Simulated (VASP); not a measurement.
# YbCo3B2 in VASP: single point with r2SCAN

Aim: the single point of YbCo3B2 with r2SCAN.

All numbers are computed with VASP 6.6.1; they aren't measurements. Logs are shortened: lines on timing, memory, paths and dates and some standing lists are left out, and cuts for length are marked.

## 1. The cell of the first run

The typed cell holds 6 atoms: a = 5.032 Å, b = 5.032 Å, c = 3.049 Å, α = 90.00°, β = 90.00°, γ = 120.00°.

## 2. Single point, r2SCAN, collinear spin, ferrimagnetic start

Contents of POSCAR:

```
YbCo3B2
1.0
    5.0323520700      0.0000000000      0.0000000000
   -2.5161760300      4.3581481300      0.0000000000
    0.0000000000      0.0000000000      3.0486867100
Co Yb B
3 1 2
Direct
    0.5000000000      0.0000000000      0.5000000000
    0.5000000000      0.5000000000      0.5000000000
    0.0000000000      0.5000000000      0.5000000000
    0.0000000000      0.0000000000      0.0000000000
    0.3333000000      0.6667000000      0.0000000000
    0.6666000000      0.3333000000      0.0000000000
```

Contents of INCAR.step1:

```
SYSTEM = YbCo3B2
PREC = Accurate
ENCUT = 800
ISMEAR = 0
SIGMA = 0.017
LREAL = .False.
LASPH = .True.
NELM = 200
ISPIN = 2
MAGMOM = -0.75 0.72 -0.76 -0.54 0.01 0.01
LMAXMIX = 6
ISYM = 0
NBANDS = 42
GGA = PE
ALGO = Normal
EDIFF = 1E-5
LWAVE = .True.
LCHARG = .False.
GGA_COMPAT = .False.
KPAR = 4
```

Contents of INCAR.step2:

```
SYSTEM = YbCo3B2
PREC = Accurate
ENCUT = 800
EDIFF = 1E-6
ISMEAR = 0
SIGMA = 0.017
LREAL = .False.
LASPH = .True.
NELM = 200
ALGO = Normal
ISIF = 2
LWAVE = .False.
LCHARG = .True.
ISPIN = 2
MAGMOM = -0.75 0.72 -0.76 -0.54 0.01 0.01
LORBIT = 11
LMAXMIX = 6
METAGGA = R2SCAN
LMIXTAU = .True.
LVHAR = .True.
ISYM = 0
NBANDS = 42
ISTART = 1
GGA_COMPAT = .False.
KPAR = 4
```

Contents of KPOINTS:

```
regular mesh
0
Gamma
  4 4 6
  0 0 0
```

Potentials or basis: VASP PAW PBE potentials, release 64 (Co, Yb, B).

Launch:

```sh
$ cat potpaw_PBE.64/Co/POTCAR potpaw_PBE.64/Yb/POTCAR potpaw_PBE.64/B/POTCAR > POTCAR
$ cp INCAR.step1 INCAR
$ mpirun -np 4 vasp_std > vasp.out
$ cp INCAR.step2 INCAR
$ mpirun -np 4 vasp_std > vasp.out
```

OUTCAR:

```text
SYSTEM = YbCo3B2
   PREC = Accurate
   ENCUT = 800
   EDIFF = 1E-6
   ISMEAR = 0
   LREAL = .False.
   LASPH = .True.
   NELM = 200
   ISIF = 2
   ISPIN = 2
   LORBIT = 11
   METAGGA = R2SCAN
   ISYM = 0
   ISTART = 1

 ion  position               nearest neighbor table
   1  0.500  0.000  0.500-   6 2.11   6 2.11   5 2.11   5 2.11   2 2.52   2 2.52   3 2.52   3 2.52
                             4 2.94   4 2.94   4 2.94   4 2.94
   2  0.500  0.500  0.500-   6 2.11   6 2.11   5 2.11   5 2.11   3 2.52   3 2.52   1 2.52   1 2.52
                             4 2.94   4 2.94   4 2.94   4 2.94
   3  0.000  0.500  0.500-   5 2.11   5 2.11   6 2.11   6 2.11   2 2.52   2 2.52   1 2.52   1 2.52
                             4 2.94   4 2.94   4 2.94   4 2.94
   4  0.000  0.000  0.000-   5 2.91   6 2.91   6 2.91   5 2.91   5 2.91   6 2.91   1 2.94   1 2.94
                             1 2.94   1 2.94   3 2.94   3 2.94   3 2.94   3 2.94   2 2.94   2 2.94
   5  0.333  0.667  0.000-   3 2.11   3 2.11   1 2.11   1 2.11   2 2.11   2 2.11   4 2.91   4 2.91
                             4 2.91
   6  0.667  0.333  0.000-   2 2.11   2 2.11   1 2.11   1 2.11   3 2.11   3 2.11   4 2.91   4 2.91
                             4 2.91

IMPORTANT INFORMATION: All symmetrisations will be switched off!
NOSYMM: (Re-)initialisation of all symmetry stuff for point group C_1.

----------------------------------------------------------------------------------------

                                     Primitive cell

  volume of cell :      66.8630

  direct lattice vectors                    reciprocal lattice vectors
     5.032352070  0.000000000  0.000000000     0.198714237  0.114727628  0.000000000
    -2.516176030  4.358148130  0.000000000     0.000000000  0.229455257  0.000000000
     0.000000000  0.000000000  3.048686710     0.000000000  0.000000000  0.328010089

  length of vectors
     5.032352070  5.032355009  3.048686710     0.229455391  0.229455257  0.328010089

  position of ions in fractional coordinates (direct lattice)
     0.500000000  0.000000000  0.500000000
     0.500000000  0.500000000  0.500000000
     0.000000000  0.500000000  0.500000000
     0.000000000  0.000000000  0.000000000
     0.333300000  0.666700000  0.000000000
     0.666600000  0.333300000  0.000000000

  ion indices of the primitive-cell ions
   primitive index   ion index
                 1           1
                 2           2
                 3           3
                 4           4
                 5           5
                 6           6

----------------------------------------------------------------------------------------

 KPOINTS: regular mesh

Automatic generation of k-mesh.
 Grid dimensions read from file:
 generate k-points for:    4    4    6

 Generating k-lattice:

  Cartesian coordinates                     Fractional coordinates (reciprocal lattice)
     0.049678559  0.028681907  0.000000000     0.250000000  0.000000000  0.000000000
     0.000000000  0.057363814  0.000000000     0.000000000  0.250000000  0.000000000
     0.000000000  0.000000000  0.054668348     0.000000000  0.000000000  0.166666667

  Length of vectors
     0.057363848  0.057363814  0.054668348

  Shift w.r.t. Gamma in fractional coordinates (k-lattice)
     0.000000000  0.000000000  0.000000000

 Subroutine IBZKPT returns following result:
 ===========================================

 Found     52 irreducible k-points:

 Following reciprocal coordinates:
            Coordinates               Weight
  0.000000  0.000000  0.000000      1.000000
  0.250000  0.000000  0.000000      2.000000
  0.000000  0.250000  0.000000      2.000000
 -0.250000  0.250000  0.000000      2.000000
  0.500000  0.000000  0.000000      1.000000
  0.000000  0.500000  0.000000      1.000000
[... 16 lines left out ...]
  0.500000  0.250000  0.166667      2.000000
 -0.250000 -0.250000  0.166667      2.000000
 [... further k-points ...]
   k-points           NKPTS =     52   k-points in BZ     NKDIM =     52   number of bands    NBANDS=     42
   number of dos      NEDOS =    301   number of ions     NIONS =      6
   total plane-waves  NPLWV =  64512
   dimension x,y,z NGX =    48 NGY =   48 NGZ =   28
   dimension x,y,z NGXF=    96 NGYF=   96 NGZF=   56
   ions per type =               3   1   2
   NGX,Y,Z   is equivalent  to a cutoff of  15.86, 15.86, 15.27 a.u.
   NGXF,Y,Z  is equivalent  to a cutoff of  31.71, 31.71, 30.54 a.u.
 SYSTEM =  YbCo3B2
   PREC   = accura    normal or accurate (medium, high low for compatibility)
   ISTART =      1    job   : 0-new  1-cont  2-samecut
   ICHARG =      0    charge: 1-file 2-atom 10-const
   ISPIN  =      2    spin polarized calculation?
   LNONCOLLINEAR =      F non collinear calculations
   LSORBIT =      F    spin-orbit coupling
   LASPH  =      T    aspherical Exc in radial PAW
   ENCUT  =  800.0 eV  58.80 Ry    7.67 a.u.  11.61 11.61  7.03*2*pi/ulx,y,z
   NELM   =    200;   NELMIN=  2; NELMDL=  0     # of ELM steps
   EDIFF  = 0.1E-05   stopping-criterion for ELM
   LREAL  =      F    real-space projection
   EDIFFG = 0.1E-04   stopping-criterion for IOM
   NSW    =      0    number of steps for IOM
   IBRION =     -1    ionic relax: 0-MD 1-quasi-New 2-CG
   NFREE  =      0    steps in history (QN), initial steepest desc. (CG)
   ISIF   =      2    stress and relaxation
   ISYM   =      0    0-nonsym 1-usesym 2-fastsym
   POTIM  = 0.5000    time-step for ionic-motion
   TEBEG  =    0.0;   TEEND  =   0.0 temperature during run
   PSTRESS=    0.0 pullay stress
   NELECT =      57.0000    total number of electrons
   NUPDOWN=      -1.0000    fix difference up-down
   EMIN   =  10.00;   EMAX   =-10.00  energy-range for DOS
   EFERMI =   0.00;   METHOD = LEGACY
   ISMEAR =     0;   SIGMA  =   0.02  broadening in eV -4-tet -1-fermi 0-gaus
   EFERMI_NEDOS =   21; number of points for ismear=-14 and -15
   IALGO  =     38    algorithm
   IMIX   =      4    mixing-type and parameters
     AMIX     =   0.40;   BMIX     =  1.00
     AMIX_MAG =   1.60;   BMIX_MAG =  1.00
  volume/ion in A,a.u.               =      11.14        75.20
  Fermi-wavevector in a.u.,A,eV,Ry     =   1.552284  2.933391 32.784403  2.409586
  Thomas-Fermi vector in A             =   2.656681
   LORBIT       =     11    0 simple, 1 ext, 2 COOP (PROOUT), +10 PAW based schemes
   METAGGA = R2SCAN    functional components
   LHFCALC =     F    Hartree Fock is set to
   AEXX    =    0.0000 exact exchange contribution
   IVDW    =     0    specifies the selected vdW correction
   LEPSILON=     F    determine dielectric tensor
   LRPA    =     F    only Hartree local field effects (RPA)
 spin polarized calculation
 Gauss-broadening in eV      SIGMA  =   0.02
  energy-cutoff  :      800.00
  volume of cell :       66.86
 maximum number of plane-waves:      3466
 NGX is ok and might be reduce to    48
   NGX = 23   NGY = 23   NGZ = 15

 number of electron      57.0000004 magnetization       1.8278537

 Free energy of the ion-electron system (eV)
  ---------------------------------------------------
  ext. energy  EPLUGINS =         0.00000000
  ---------------------------------------------------
  free energy    TOTEN  =       -91.78660040 eV

  energy without entropy =      -91.78558065  energy(sigma->0) =      -91.78609052

 E-fermi :   7.2347     XC(G=0): -13.8474

 val. band max:        7.2295826295   @ k =  -0.2500  -0.2500   0.3333
 cond. band min:       7.2515664824   @ k =  -0.2500  -0.0000   0.1667
 fundamental gap:      0.0219838529
 Fermi energy:         7.2347044623

 spin component 1

 k-point     1 :       0.0000    0.0000    0.0000
  band No.  band energies     occupation
      1     -45.8929      1.00000
      2     -17.5496      1.00000
      3     -17.5488      1.00000
      4     -16.7601      1.00000
      5      -4.1518      1.00000
      6       0.7882      1.00000
[... 32 lines left out ...]
     39      15.3524      0.00000
[... 988 lines left out ...]
     39      13.9090      0.00000
     40      14.6491      0.00000

 [... further k-points ...]

 spin component 2

 k-point     1 :       0.0000    0.0000    0.0000
  band No.  band energies     occupation
      1     -45.6977      1.00000
      2     -17.4173      1.00000
      3     -17.4171      1.00000
      4     -16.8005      1.00000
      5      -4.2533      1.00000
      6       0.7313      1.00000
[... 32 lines left out ...]
     39      15.3600      0.00000
[... 988 lines left out ...]
     39      13.9566      0.00000
     40      14.6881      0.00000

 [... further k-points ...]

 [bands above 40 left out]

------------------------ aborting loop because EDIFF is reached ----------------------------------------

  FORCE on cell =-STRESS in cart. coord.  units (eV):
  Direction    XX          YY          ZZ          XY          YZ          ZX
  --------------------------------------------------------------------------------------
  -------------------------------------------------------------------------------------
  Total        0.7736350      0.7420377     -2.5038582      0.0032631     -0.0041954     -0.0070090
  in kB       18.5379143     17.7807766    -59.9976870      0.0781911     -0.1005305     -0.1679504
  external PRESSURE =      -7.8929987 kB  Pullay stress =       0.0000000 kB

 VOLUME and BASIS-vectors are now :
 -----------------------------------------------------------------------------
  energy-cutoff  :      800.00
  volume of cell :       66.86
      direct lattice vectors                 reciprocal lattice vectors
     5.032352070  0.000000000  0.000000000     0.198714237  0.114727628  0.000000000
    -2.516176030  4.358148130  0.000000000     0.000000000  0.229455257  0.000000000
     0.000000000  0.000000000  3.048686710     0.000000000  0.000000000  0.328010089

 POSITION                                       TOTAL-FORCE (eV/Angst)
 -----------------------------------------------------------------------------------
      2.51618      0.00000      1.52434        -0.000176      0.000000     -0.000005
      1.25809      2.17907      1.52434        -0.000871      0.000408     -0.000006
     -1.25809      2.17907      1.52434        -0.000878     -0.000408      0.000001
      0.00000      0.00000      0.00000        -0.000472     -0.000003      0.000019
     -0.00025      2.90558      0.00000         0.001629     -0.000806     -0.000004
      2.51592      1.45257      0.00000         0.000767      0.000809     -0.000005
 -----------------------------------------------------------------------------------
    total drift:                               -0.000020     -0.000011      0.000024

  FREE ENERGIE OF THE ION-ELECTRON SYSTEM (eV)
  ---------------------------------------------------
  free  energy   TOTEN  =       -91.7866003993 eV

  energy  without entropy=      -91.7855806476  energy(sigma->0) =      -91.78609052

 total charge

# of ion       s       p       d       f       tot
--------------------------------------------------
    1        0.505   0.625   7.400   0.000   8.530
    2        0.505   0.625   7.399   0.000   8.529
    3        0.505   0.625   7.399   0.000   8.529
    4        2.168   6.052   0.496  13.373  22.088
    5        0.721   1.045   0.000   0.000   1.766
    6        0.721   1.045   0.000   0.000   1.766
--------------------------------------------------
tot          5.125  10.015  22.694  13.373  51.207

 magnetization (x)

# of ion       s       p       d       f       tot
--------------------------------------------------
    1        0.008  -0.015   0.584   0.000   0.577
    2        0.008  -0.015   0.582   0.000   0.575
    3        0.008  -0.015   0.582   0.000   0.575
    4       -0.008  -0.036  -0.079   0.478   0.354
    5       -0.002  -0.019   0.000   0.000  -0.021
    6       -0.002  -0.019   0.000   0.000  -0.021
--------------------------------------------------
tot          0.012  -0.119   1.669   0.478   2.039
```

It took 26 min on 4 MPI ranks of Intel Xeon Platinum 8488C (Sapphire Rapids), shared host; peak memory 0.68 GiB.

What came out:

```
Free energy                                           : -91.7866 eV
Pressure                                              : -0.8 GPa
Net moment                                            : 1.83 μB per cell
Site moments                                          : Co +0.58, +0.57 (each value once); Yb +0.35; B -0.02 μB
Valence electrons inside the program's atomic spheres : Co 8.53; Yb 22.09; B 1.77
```

Stress tensor (GPa, compression positive):
```
 1.85  0.01 -0.02
 0.01  1.78 -0.01
-0.02 -0.01 -6.00
```

Levels at points of the mesh, in eV from the Fermi level:
Spin up:
| k point | band 27 | band 28 | band 29 | band 30 | band 31 | band 32 |
| --- | --- | --- | --- | --- | --- | --- |
| (0.00, 0.00, 0.00) | -0.64 | -0.59 | -0.59 | 0.14 | 1.16 | 1.16 |
| (0.50, 0.00, 0.00) | -0.73 | -0.72 | -0.53 | 0.81 | 1.70 | 1.85 |
| (0.00, 0.50, 0.00) | -0.72 | -0.72 | -0.53 | 0.81 | 1.70 | 1.85 |
| (0.50, 0.50, 0.00) | -0.73 | -0.72 | -0.53 | 0.81 | 1.70 | 1.85 |
| (0.00, 0.00, 0.50) | -0.76 | -0.71 | -0.67 | -0.67 | 0.15 | 0.21 |
| (0.50, 0.00, 0.50) | -0.87 | -0.69 | -0.68 | -0.65 | -0.09 | 1.65 |
| (0.00, 0.50, 0.50) | -0.87 | -0.69 | -0.68 | -0.65 | -0.09 | 1.65 |
| (0.50, 0.50, 0.50) | -0.87 | -0.69 | -0.68 | -0.65 | -0.09 | 1.65 |
Spin down:
| k point | band 26 | band 27 | band 28 | band 29 | band 30 | band 31 |
| --- | --- | --- | --- | --- | --- | --- |
| (0.00, 0.00, 0.00) | -0.41 | -0.36 | -0.31 | -0.13 | 0.76 | 1.44 |
| (0.50, 0.00, 0.00) | -0.28 | -0.27 | -0.16 | 0.04 | 1.69 | 1.83 |
| (0.00, 0.50, 0.00) | -0.28 | -0.27 | -0.16 | 0.04 | 1.69 | 1.83 |
| (0.50, 0.50, 0.00) | -0.28 | -0.27 | -0.16 | 0.04 | 1.69 | 1.83 |
| (0.00, 0.00, 0.50) | -0.13 | -0.05 | -0.05 | 0.07 | 0.13 | 0.63 |
| (0.50, 0.00, 0.50) | -0.27 | -0.25 | 0.21 | 0.39 | 0.48 | 0.60 |
| (0.00, 0.50, 0.50) | -0.27 | -0.25 | 0.21 | 0.39 | 0.49 | 0.60 |
| (0.50, 0.50, 0.50) | -0.27 | -0.25 | 0.21 | 0.39 | 0.49 | 0.60 |

Caveat: the k points lie up to 0.36 Å⁻¹ apart; the PAW data sets were made with another functional, which shifts forces and pressure a little; spin-orbit coupling is left out, which moves the levels of the heavy elements. The state reached can hang on the start; a lower one may exist.
